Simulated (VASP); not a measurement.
# EuCuO2 (R-3m) in VASP: single point with PBEsol+U

Aim: the single point of EuCuO2 with PBEsol+U.

Everything below comes from runs of VASP 6.6.1. Logs are shortened: lines on timing, memory, paths and dates and some standing lists are left out, and cuts for length are marked.

## 1. The cell of the first run

It takes space group R-3m (No. 166, trigonal). The conventional cell has a = 3.630 Å, b = 3.630 Å, c = 17.070 Å, α = 90.00°, β = 90.00°, γ = 120.00°. Within 3.1 Å of Eu (site symmetry -3m) lie 6 O at 2.32 Å. Cu (site symmetry -3m) has 2 O at 1.84 Å within 2.4 Å. Within 2.4 Å of O (site symmetry 3m) lie 1 Cu at 1.84 Å and 3 Eu at 2.32 Å.

## 2. Single point, PBEsol+U, collinear spin

The input, INCAR:

```
  ALGO = Normal
  EDIFF = 1E-6
  ENCUT = 520
  GGA = PS
  ISIF = 2
  ISMEAR = -1
  ISPIN = 2
  LASPH = True
  LCHARG = False
  LDAU = True
  LDAUJ = 0 0 0
  LDAUL = 3 2 -1
  LDAUPRINT = 1
  LDAUTYPE = 2
  LDAUU = 6 6 0
  LMAXMIX = 6
  LORBIT = 11
  LREAL = False
  LWAVE = False
  MAGMOM = 6.49 -0.01 -0.06 -0.06
  NBANDS = 32
  NELM = 150
  PREC = Accurate
  SIGMA = 0.02
```

The input, KPOINTS:

```
k-points
0
Gamma
  8 8 8
```

The input, POSCAR:

```
EuCuO2
1.0
    1.8150000000      1.0478907386      5.6900000000
   -1.8150000000      1.0478907386      5.6900000000
    0.0000000000     -2.0957814772      5.6900000000
Eu Cu O
1 1 2
Direct
    0.5000000000      0.5000000000      0.5000000000
    0.0000000000      0.0000000000      0.0000000000
    0.1080000000      0.1080000000      0.1080000000
    0.8920000000      0.8920000000      0.8920000000
```

Potentials or basis: VASP PAW PBE potentials, release 64 (Eu, Cu, O).

The run is started by

```
cat potpaw_PBE.64/Eu/POTCAR potpaw_PBE.64/Cu/POTCAR potpaw_PBE.64/O/POTCAR > POTCAR
mpirun -np 1 vasp_std > vasp.out
```

OUTCAR:

```text
EDIFF = 1E-6
   ENCUT = 520
   GGA = PS
   ISIF = 2
   ISMEAR = -1
   ISPIN = 2
   LASPH = True
   LORBIT = 11
   LREAL = False
   NELM = 150
   PREC = Accurate

 ion  position               nearest neighbor table
   1  0.500  0.500  0.500-   3 2.32   3 2.32   4 2.32   4 2.32   3 2.32   4 2.32
   2  0.000  0.000  0.000-   3 1.84   4 1.84
   3  0.108  0.108  0.108-   2 1.84   1 2.32   1 2.32   1 2.32
   4  0.892  0.892  0.892-   2 1.84   1 2.32   1 2.32   1 2.32

  LATTYP: Found a trigonal (rhomboedric) cell.
 ALAT       =     6.0636952430
 COS(alpha) =     0.8208121648

  Lattice vectors:

 A1 = (   1.8150000000,   1.0478907386,   5.6900000000)
 A2 = (  -1.8150000000,   1.0478907386,   5.6900000000)
 A3 = (   0.0000000000,  -2.0957814772,   5.6900000000)

Analysis of symmetry for initial positions (statically):
=====================================================================
 Subroutine PRICEL returns:
 Original cell was already a primitive cell.

 Routine SETGRP: Setting up the symmetry group for a
 trigonal (rhombohedral) supercell.

 Subroutine GETGRP returns: Found 12 space group operations
 (whereof 12 operations were pure point group operations)
 out of a pool of 12 trial point group operations.

The static configuration has the point symmetry D_3d.

Analysis of symmetry for dynamics (positions and initial velocities):
=====================================================================
 Subroutine PRICEL returns:
 Original cell was already a primitive cell.

 Routine SETGRP: Setting up the symmetry group for a
 trigonal (rhombohedral) supercell.

 Subroutine GETGRP returns: Found 12 space group operations
 (whereof 12 operations were pure point group operations)
 out of a pool of 12 trial point group operations.

The dynamic configuration has the point symmetry D_3d.

Analysis of structural, dynamic, and magnetic symmetry:
=====================================================================
 Subroutine PRICEL returns:
 Original cell was already a primitive cell.

 Routine SETGRP: Setting up the symmetry group for a
 trigonal (rhombohedral) supercell.

 Subroutine GETGRP returns: Found 12 space group operations
 (whereof 12 operations were pure point group operations)
 out of a pool of 12 trial point group operations.

The overall configuration has the point symmetry D_3d.

 Subroutine INISYM returns: Found 12 space group operations
 (whereof 12 operations are pure point group operations),
 and found     1 'primitive' translations

----------------------------------------------------------------------------------------

                                     Primitive cell

  volume of cell :      64.9316

  direct lattice vectors                    reciprocal lattice vectors
     1.815000000  1.047890739  5.690000000     0.275482094  0.159049661  0.058582308
    -1.815000000  1.047890739  5.690000000    -0.275482094  0.159049661  0.058582308
     0.000000000 -2.095781477  5.690000000     0.000000000 -0.318099322  0.058582308

  length of vectors
     6.063695243  6.063695243  6.063695243     0.323448706  0.323448706  0.323448706

  position of ions in fractional coordinates (direct lattice)
     0.500000000  0.500000000  0.500000000
     0.000000000  0.000000000  0.000000000
     0.108000000  0.108000000  0.108000000
[... 140 lines left out ...]
  0.0000 -0.0000  0.0044  0.0000 -0.0000 -0.0013  0.0000
  0.0145  0.0000  0.0000  0.0120 -0.0000  0.0000  0.0000
 -0.0000 -0.0013 -0.0000 -0.0000  0.0044 -0.0000  0.0000
  0.0000  0.0000 -0.0013  0.0000 -0.0000  0.0134  0.0000
  0.0000 -0.0000  0.0000  0.0000  0.0000  0.0000  0.0078

 occupancies and eigenvectors

  o =  0.0007  v =  0.0000  0.0000  0.0000  0.0000  0.0000  0.0000  0.0000 -0.6135 -0.0000  0.0000  0.7897 -0.0000 -0.0000  0.0000      0.0000  0.0000  0.0000  0.0000  0.0000  0.0000  0.0000  0.0000  0.0000  0.0000  0.0000  0.0000  0.0000  0.0000
  o =  0.0042  v =  0.0000  0.0000  0.0000  0.0000  0.0000  0.0000  0.0000  0.0000 -0.1417 -0.0000  0.0000 -0.9899 -0.0000  0.0000      0.0000  0.0000  0.0000  0.0000  0.0000  0.0000  0.0000  0.0000  0.0000  0.0000  0.0000  0.0000  0.0000  0.0000
  o =  0.0042  v =  0.0000  0.0000  0.0000  0.0000  0.0000  0.0000  0.0000  0.0000  0.0000 -0.9899  0.0000  0.0000 -0.1417  0.0000      0.0000  0.0000  0.0000  0.0000  0.0000  0.0000  0.0000  0.0000  0.0000  0.0000  0.0000  0.0000  0.0000  0.0000
  o =  0.0078  v =  0.0000  0.0000  0.0000  0.0000  0.0000  0.0000  0.0000  0.0000  0.0000  0.0000 -0.0000  0.0000 -0.0000  1.0000      0.0000  0.0000  0.0000  0.0000  0.0000  0.0000  0.0000  0.0000  0.0000  0.0000  0.0000  0.0000  0.0000  0.0000
  o =  0.0136  v =  0.0000  0.0000  0.0000  0.0000  0.0000  0.0000  0.0000 -0.0000 -0.9899 -0.0000  0.0000  0.1417  0.0001  0.0000      0.0000  0.0000  0.0000  0.0000  0.0000  0.0000  0.0000  0.0000  0.0000  0.0000  0.0000  0.0000  0.0000  0.0000
  o =  0.0136  v =  0.0000  0.0000  0.0000  0.0000  0.0000  0.0000  0.0000  0.0000 -0.0001  0.1417  0.0000  0.0000 -0.9899  0.0000      0.0000  0.0000  0.0000  0.0000  0.0000  0.0000  0.0000  0.0000  0.0000  0.0000  0.0000  0.0000  0.0000  0.0000
  o =  0.0306  v =  0.0000  0.0000  0.0000  0.0000  0.0000  0.0000  0.0000 -0.7897 -0.0000 -0.0000 -0.6135  0.0000 -0.0000 -0.0000      0.0000  0.0000  0.0000  0.0000  0.0000  0.0000  0.0000  0.0000  0.0000  0.0000  0.0000  0.0000  0.0000  0.0000
  o =  0.0916  v =  0.7092  0.0000 -0.0000  0.7050  0.0000 -0.0000  0.0000  0.0000  0.0000  0.0000  0.0000  0.0000  0.0000  0.0000      0.0000  0.0000  0.0000  0.0000  0.0000  0.0000  0.0000  0.0000  0.0000  0.0000  0.0000  0.0000  0.0000  0.0000
  o =  0.9913  v = -0.7050  0.0000  0.0000  0.7092  0.0000 -0.0000 -0.0000  0.0000  0.0000  0.0000  0.0000  0.0000  0.0000  0.0000      0.0000  0.0000  0.0000  0.0000  0.0000  0.0000  0.0000  0.0000  0.0000  0.0000  0.0000  0.0000  0.0000  0.0000
  o =  0.9941  v =  0.0000  0.1961 -0.0000 -0.0000  0.9806 -0.0000 -0.0000  0.0000  0.0000  0.0000  0.0000  0.0000  0.0000  0.0000      0.0000  0.0000  0.0000  0.0000  0.0000  0.0000  0.0000  0.0000  0.0000  0.0000  0.0000  0.0000  0.0000  0.0000
  o =  0.9941  v =  0.0000  0.0000  0.9806 -0.0000  0.0000  0.1961 -0.0000  0.0000  0.0000  0.0000  0.0000  0.0000  0.0000  0.0000      0.0000  0.0000  0.0000  0.0000  0.0000  0.0000  0.0000  0.0000  0.0000  0.0000  0.0000  0.0000  0.0000  0.0000
  o =  0.9966  v =  0.0000  0.0000 -0.0000 -0.0000  0.0000 -0.0000  1.0000  0.0000  0.0000  0.0000  0.0000  0.0000  0.0000  0.0000      0.0000  0.0000  0.0000  0.0000  0.0000  0.0000  0.0000  0.0000  0.0000  0.0000  0.0000  0.0000  0.0000  0.0000
  o =  0.9996  v =  0.0000  0.9806  0.0000 -0.0000 -0.1961 -0.0000 -0.0000  0.0000  0.0000  0.0000  0.0000  0.0000  0.0000  0.0000      0.0000  0.0000  0.0000  0.0000  0.0000  0.0000  0.0000  0.0000  0.0000  0.0000  0.0000  0.0000  0.0000  0.0000
  o =  0.9996  v = -0.0000  0.0000 -0.1961  0.0000 -0.0000  0.9806 -0.0000  0.0000  0.0000  0.0000  0.0000  0.0000  0.0000  0.0000      0.0000  0.0000  0.0000  0.0000  0.0000  0.0000  0.0000  0.0000  0.0000  0.0000  0.0000  0.0000  0.0000  0.0000

atom =   2  type =  2  l = 2

 onsite density matrix

spin component  1

  0.9556 -0.0000 -0.0000  0.0023  0.0000
 -0.0000  0.9704  0.0000 -0.0000  0.0023
 -0.0000  0.0000  0.8603  0.0000  0.0000
  0.0023 -0.0000  0.0000  0.9704 -0.0000
  0.0000  0.0023  0.0000 -0.0000  0.9556

spin component  2

  0.9558  0.0000 -0.0000  0.0020  0.0000
  0.0000  0.9737  0.0000  0.0000  0.0020
 -0.0000  0.0000  0.8651  0.0000  0.0000
  0.0020  0.0000  0.0000  0.9737 -0.0000
  0.0000  0.0020  0.0000 -0.0000  0.9558

 occupancies and eigenvectors

  o =  0.8603  v =  0.0000  0.0000  1.0000 -0.0000 -0.0000  0.0000  0.0000  0.0000  0.0000  0.0000      0.0000  0.0000  0.0000  0.0000  0.0000  0.0000  0.0000  0.0000  0.0000  0.0000
  o =  0.8651  v =  0.0000  0.0000  0.0000  0.0000  0.0000  0.0000 -0.0000 -1.0000 -0.0000  0.0000      0.0000  0.0000  0.0000  0.0000  0.0000  0.0000  0.0000  0.0000  0.0000  0.0000
  o =  0.9553  v =  0.9890  0.0000 -0.0000 -0.1480 -0.0000  0.0000  0.0000  0.0000  0.0000  0.0000      0.0000  0.0000  0.0000  0.0000  0.0000  0.0000  0.0000  0.0000  0.0000  0.0000
  o =  0.9553  v = -0.0000  0.1480 -0.0000  0.0000 -0.9890  0.0000  0.0000  0.0000  0.0000  0.0000      0.0000  0.0000  0.0000  0.0000  0.0000  0.0000  0.0000  0.0000  0.0000  0.0000
  o =  0.9555  v =  0.0000  0.0000  0.0000  0.0000  0.0000 -0.9938  0.0000 -0.0000  0.1112  0.0000      0.0000  0.0000  0.0000  0.0000  0.0000  0.0000  0.0000  0.0000  0.0000  0.0000
  o =  0.9555  v =  0.0000  0.0000  0.0000  0.0000  0.0000  0.0000 -0.1112  0.0000 -0.0000  0.9938      0.0000  0.0000  0.0000  0.0000  0.0000  0.0000  0.0000  0.0000  0.0000  0.0000
  o =  0.9707  v = -0.1480  0.0000  0.0000 -0.9890  0.0000  0.0000  0.0000  0.0000  0.0000  0.0000      0.0000  0.0000  0.0000  0.0000  0.0000  0.0000  0.0000  0.0000  0.0000  0.0000
  o =  0.9707  v = -0.0000 -0.9890 -0.0000 -0.0000 -0.1480  0.0000  0.0000  0.0000  0.0000  0.0000      0.0000  0.0000  0.0000  0.0000  0.0000  0.0000  0.0000  0.0000  0.0000  0.0000
  o =  0.9740  v =  0.0000  0.0000  0.0000  0.0000  0.0000 -0.1112  0.0000  0.0000 -0.9938 -0.0000      0.0000  0.0000  0.0000  0.0000  0.0000  0.0000  0.0000  0.0000  0.0000  0.0000
  o =  0.9740  v =  0.0000  0.0000  0.0000  0.0000  0.0000  0.0000  0.9938  0.0000 -0.0000  0.1112      0.0000  0.0000  0.0000  0.0000  0.0000  0.0000  0.0000  0.0000  0.0000  0.0000

 number of electron      40.0000001 magnetization       6.0000712

 Free energy of the ion-electron system (eV)
  ---------------------------------------------------
  ext. energy  EPLUGINS =         0.00000000
  ---------------------------------------------------
  free energy    TOTEN  =       -31.82529684 eV

  energy without entropy =      -31.82529684  energy(sigma->0) =      -31.82529684

 E-fermi :   2.0714     XC(G=0): -10.2895

 val. band max:        1.5458782101   @ k =   0.5000   0.5000   0.5000
 cond. band min:       3.0595242846   @ k =   0.5000   0.5000  -0.0000
 fundamental gap:      1.5136460745
 Fermi energy:         2.0714427014

 spin component 1

 k-point     1 :       0.0000    0.0000    0.0000
  band No.  band energies     occupation
      1     -39.2686      1.00000
      2     -18.3563      1.00000
      3     -17.4323      1.00000
      4     -17.4323      1.00000
      5     -15.5433      1.00000
      6     -13.9104      1.00000
[... 1673 lines left out ...]
     31      12.1690      0.00000
     32      12.3058      0.00000

 [... further k-points ...]

------------------------ aborting loop because EDIFF is reached ----------------------------------------

  FORCE on cell =-STRESS in cart. coord.  units (eV):
  Direction    XX          YY          ZZ          XY          YZ          ZX
  --------------------------------------------------------------------------------------
  -------------------------------------------------------------------------------------
  Total        0.1421642      0.1421642     -2.5740126      0.0000000      0.0000000      0.0000000
  in kB        3.5078795      3.5078795    -63.5133611      0.0000000      0.0000000      0.0000000
  external PRESSURE =     -18.8325341 kB  Pullay stress =       0.0000000 kB

 VOLUME and BASIS-vectors are now :
 -----------------------------------------------------------------------------
  energy-cutoff  :      520.00
  volume of cell :       64.93
      direct lattice vectors                 reciprocal lattice vectors
     1.815000000  1.047890739  5.690000000     0.275482094  0.159049661  0.058582308
    -1.815000000  1.047890739  5.690000000    -0.275482094  0.159049661  0.058582308
     0.000000000 -2.095781477  5.690000000     0.000000000 -0.318099322  0.058582308

 POSITION                                       TOTAL-FORCE (eV/Angst)
 -----------------------------------------------------------------------------------
      0.00000      0.00000      8.53500         0.000000      0.000000      0.000000
      0.00000      0.00000      0.00000        -0.000000     -0.000000      0.000000
      0.00000      0.00000      1.84356         0.000000     -0.000000     -0.933169
      0.00000      0.00000     15.22644         0.000000      0.000000      0.933169
 -----------------------------------------------------------------------------------
    total drift:                               -0.000000      0.000000     -0.000000

  FREE ENERGIE OF THE ION-ELECTRON SYSTEM (eV)
  ---------------------------------------------------
  free  energy   TOTEN  =       -31.8252968368 eV

  energy  without entropy=      -31.8252968368  energy(sigma->0) =      -31.82529684

 total charge

# of ion       s       p       d       f       tot
--------------------------------------------------
    1        2.045   5.745   0.585   6.131  14.505
    2        0.407   0.296   9.412   0.000  10.116
    3        1.552   3.455   0.000   0.000   5.007
    4        1.552   3.455   0.000   0.000   5.007
--------------------------------------------------
tot          5.557  12.951   9.997   6.131  34.635

 magnetization (x)

# of ion       s       p       d       f       tot
--------------------------------------------------
    1       -0.008  -0.091   0.064   5.987   5.952
    2       -0.002  -0.001  -0.012   0.000  -0.015
    3       -0.003  -0.043   0.000   0.000  -0.047
    4       -0.003  -0.043   0.000   0.000  -0.047
--------------------------------------------------
tot         -0.017  -0.178   0.052   5.987   5.844
```

It took 36 min on 1 thread of Intel Xeon Platinum 8375C at 2.90GHz (Ice Lake), shared host; peak memory 0.59 GiB.

What came out:

* Free energy: -31.8253 eV
* Pressure: -1.9 GPa
* Largest force: 0.933 eV/Å
* Band gap on the k mesh: 1.51 eV (least direct gap 1.69 eV)
* Net moment: 6.00 μB per cell
* Site moments: Eu +5.95; Cu -0.01; O -0.05 μB
* Valence electrons inside the program's atomic spheres: Eu 14.51; Cu 10.12; O 5.01

Forces in eV/Å, atoms in the order of the input:
```
Eu   0.000  0.000  0.000
Cu   0.000  0.000  0.000
O    0.000  0.000 -0.933
O    0.000  0.000  0.933
```

Eigenvalues of the final occupation matrices:
```
    site  spin  trace                         eigenvalues
site 1 f     1   6.07  0.09 0.99 0.99 0.99 1.00 1.00 1.00
site 1 f     2   0.07  0.00 0.00 0.00 0.01 0.01 0.01 0.03
site 2 d     1   4.71            0.86 0.96 0.96 0.97 0.97
site 2 d     2   4.72            0.87 0.96 0.96 0.97 0.97
```

Caveat: the stress differs along the axes, from -6 to 0 GPa; the PAW data sets were made with another functional, which shifts forces and pressure a little; spin-orbit coupling is left out, which moves the levels of the heavy elements. A k mesh can miss the band edges.
